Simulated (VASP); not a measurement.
# Lattice of TaRu across functionals and dispersion corrections, part 3 of 3

Aim: relax TaRu at several levels and hold each cell against experiment. The start is a cell from a database of measured crystal structures.

VASP 6.6.1, plane waves and PAW; the level of theory is named at each step.

Still holding for the runs below: This run has no spin polarisation. Its electron count is odd, so without a moment it is a metal by construction. The k-mesh is coarse for a metal.

So far. Step 3 (Relaxation with LDA): It ends at 15.24 Å³/atom, -3.5 % from the start, with -0.01 GPa left. The conventional cell has a = 3.023 and c = 3.335 Å. Step 4 (Relaxation with PBE): It ends at 15.99 Å³/atom, +1.2 % from the start, with 0.02 GPa left. The conventional cell has a = 3.067 and c = 3.399 Å.

## (5) Relaxation with r2SCAN (continued)

Level of this step: r2SCAN; plane waves and PAW (Ta_pv, Ru_pv) (VASP).

Relaxation path:

| step | energy less that of the first step (eV) | largest force (eV/Å) | pressure (GPa) | volume (Å³) |
| --- | --- | --- | --- | --- |
| 1 | 0.0000 | 0.0000 | -0.32 | 31.59 |
| 2 | 0.0002 | 0.0000 | 0.92 | 31.44 |
| 3 | -0.0001 | 0.0000 | 0.09 | 31.54 |
| 4 | -0.0001 | 0.0000 | 0.01 | 31.55 |

| conventional cell, symmetrised | before | after | change |
| --- | --- | --- | --- |
| a (Å) | 3.053 | 3.054 | +0.0 % |
| b (Å) | 3.053 | 3.054 | +0.0 % |
| c (Å) | 3.389 | 3.383 | -0.2 % |
| volume (Å³/atom) | 15.79 | 15.77 | -0.1 % |

Final coordinates:

```xyz
2
Lattice="3.0539 0.0000 0.0000 0.0000 3.0539 0.0000 0.0000 0.0000 3.3826" Properties=species:S:1:pos:R:3 pbc="T T T"
Ta    1.5269    1.5269    1.6913
Ru    0.0000    0.0000    0.0000
```

It ends at 15.77 Å³/atom, -0.1 % from the start, with 0.01 GPa left. The conventional cell has a = 3.054 and c = 3.383 Å.

## (6) Relaxation with PBEsol + D3(BJ)

This step: PBEsol with D3(BJ); plane waves and PAW (Ta_pv, Ru_pv) (VASP 6.6.1).

A dispersion term adds the long-range attraction that semilocal functionals lack. D3 with Becke-Johnson damping keeps a finite attraction at short range.

Contents of INCAR:

```
SYSTEM = TaRu
PREC = Accurate
ENCUT = 520
EDIFF = 1E-06
NELM = 100
ISMEAR = -1
SIGMA = 0.05
LREAL = .FALSE.
ALGO = Normal
GGA = PS
IVDW = 12
NBANDS = 18
LASPH = .TRUE.
LORBIT = 11
LWAVE = .FALSE.
LCHARG = .FALSE.
KPAR = 2
IBRION = 2
NSW = 60
ISIF = 3
EDIFFG = -0.01
```

Contents of POSCAR:

```
TaRu
1.0
    3.0530000000      0.0000000000      0.0000000000
    0.0000000000      3.0530000000      0.0000000000
    0.0000000000      0.0000000000      3.3890000000
Ta Ru
1 1
Direct
    0.5000000000      0.5000000000      0.5000000000
    0.0000000000      0.0000000000      0.0000000000
```

Contents of KPOINTS:

```
Automatic mesh
0
Gamma
7 7 7
0 0 0
```

The projector-augmented-wave data sets are Ta_pv and Ru_pv (PBE family, release 64).

Started as:

```sh
$ mpirun -np 2 vasp_std
```

The program printed:

```text
[banner, memory and clock lines left out]
running    2 mpi-ranks, on    1 nodes
[...]
[... a notice as in an earlier step ...]

 LDA part: xc-table for (Slater+PW92), standard interpolation
 POSCAR, INCAR and KPOINTS ok, starting setup
[...]
entering main loop
       N       E                     dE             d eps       ncg     rms          rms(c)
[... 13 cycles as in an earlier step ...]
   1 F= -.24630713E+02 E0= -.24624386E+02  d E =-.246307E+02
[... from here on, the cycles between the ionic steps are left out ...]
   2 F= -.24174442E+02 E0= -.24169346E+02  d E =0.456271E+00
   3 F= -.24684056E+02 E0= -.24677924E+02  d E =-.533433E-01
   4 F= -.24684218E+02 E0= -.24678093E+02  d E =-.535050E-01
   5 F= -.24684216E+02 E0= -.24678095E+02  d E =-.535033E-01
   6 F= -.24684635E+02 E0= -.24678556E+02  d E =-.418266E-03
   7 F= -.24684639E+02 E0= -.24678563E+02  d E =-.422491E-03
   8 F= -.24684634E+02 E0= -.24678558E+02  d E =-.417455E-03
   9 F= -.24684639E+02 E0= -.24678564E+02  d E =-.422905E-03
  10 F= -.24684605E+02 E0= -.24678524E+02  d E =0.341052E-04
  11 F= -.24684647E+02 E0= -.24678570E+02  d E =-.782380E-05
[...]
reached required accuracy - stopping structural energy minimisation
```

It took 37 s on 2 MPI ranks of AMD EPYC 9R45, shared host; peak memory 0.3 GiB; 73 s of CPU time.

Parts of OUTCAR (step 6):

```text
 Edisp (eV)   -1.38088

 Edisp (eV)   -1.38257

  Total       0.00155     0.00155     0.00226     0.00000     0.00000    -0.00000
  in kB       0.08225     0.08225     0.12013     0.00000     0.00000    -0.00000
  external pressure =        0.09 kB  Pullay stress =        0.00 kB

 POSITION                                       TOTAL-FORCE (eV/Angst)
 -----------------------------------------------------------------------------------
      1.50685      1.50685      1.66247        -0.000000      0.000000      0.000000
     -0.00000      0.00000     -0.00000         0.000000     -0.000000      0.000000
 -----------------------------------------------------------------------------------
    total drift:                                0.000000      0.000000     -0.000000

  FREE ENERGIE OF THE ION-ELECTRON SYSTEM (eV)
  ---------------------------------------------------
  free  energy   TOTEN  =       -24.6846470726 eV

  energy  without entropy=      -24.6724923240  energy(sigma->0) =      -24.67856970

[... 2 parts as in an earlier step ...]

[... 2 further parts left out ...]
[key lines of the parts left out:]
E-fermi :   9.7606
```

Dispersion corrections of this kind ignore metallic screening and tend to overbind metals.

It ends at 15.10 Å³/atom, -4.4 % from the start, with 0.01 GPa left. The conventional cell has a = 3.014 and c = 3.325 Å. Against plain PBEsol, the dispersion term moves a by -0.8 % and c by -1.0 %.

## (7) The cells as a table

This step: relaxed cells at several levels; plane waves and PAW (VASP 6.6.1).

This step runs nothing: it gathers the runs above.

Lengths are those of the conventional cell; cost is the wall time of each run, as given at its step, times its ranks, without the set-up around it. Results by level, by row:

| level | volume (Å³/atom) | change from the start (%) | a (Å) | c (Å) | cost (core minutes) |
| --- | --- | --- | --- | --- | --- |
| PBEsol | 15.49 | -2 | 3.037 | 3.359 | 0.607 |
| LDA | 15.24 | -3.5 | 3.023 | 3.335 | 0.933 |
| PBE | 15.99 | 1.2 | 3.067 | 3.399 | 0.593 |
| r2SCAN | 15.77 | -0.1 | 3.054 | 3.383 | 2.2 |
| PBEsol + D3(BJ) | 15.1 | -4.4 | 3.014 | 3.325 | 1.23 |

## (8) What came out

| Quantity | Value |
| --- | --- |
| volume, PBEsol | 15.49 Å³/atom |
| volume, LDA | 15.24 Å³/atom |
| volume, PBE | 15.99 Å³/atom |
| volume, r2SCAN | 15.77 Å³/atom |
| volume, PBEsol + D3(BJ) | 15.10 Å³/atom |

What this shows: For TaRu the levels give volumes between 15.10 Å³/atom (PBEsol + D3(BJ)) and 15.99 Å³/atom (PBE), a spread of 5.9 %, while the cost of the finished runs spans a factor of 3.7. Against the volume of the start, a cell from experiment, r2SCAN comes nearest (-0.1 %) and PBEsol + D3(BJ) lies farthest (-4.4 %); thermal expansion is in that cell alone. Within 2 % of it: PBEsol, PBE and r2SCAN. The costs hold the number of ionic steps as well as the price of the functional. Against the listed lengths the levels give a from -1.3 % to +0.5 % and c from -1.9 % to +0.3 %. Adding D3(BJ) to PBEsol changes the volume by -2.5 % (a by -0.8 % and c by -1.0 %). Pairwise corrections of the D and TS kind ignore the screening in a metal, so they may overbind here. Within 0.02 Å all end in space group P4/mmm; the runs can't lower the symmetry of the start. The k-sampling is coarse for a metal, so the Fermi level, pressures and the shape of the cell carry errors. Spin-orbit coupling is left out. Each is a single relaxation on the plane waves of the start cell, so larger changes of volume carry a basis-set error that was not tested here. Zero-point and thermal expansion are not included.

[Lines on the potential files, build, host, timing and source positions are cut from VASP's logs without a mark.]

[Logs are printed without paths, hosts, clocks, repeated set-up lines and the standing remarks that a program may print on its own settings, such as how far it seeks lower states.]

[Hosts, paths, dates, database ids (printed as entryN), source tags and the programs' standing remarks are cut or masked in the printed files.]

[A measured line is paired with the nearest computed mode of its activity, which favours agreement.]

[In band tables of VASP the shares of atoms and orbitals are scaled to a sum of 1 inside the atoms' spheres.]
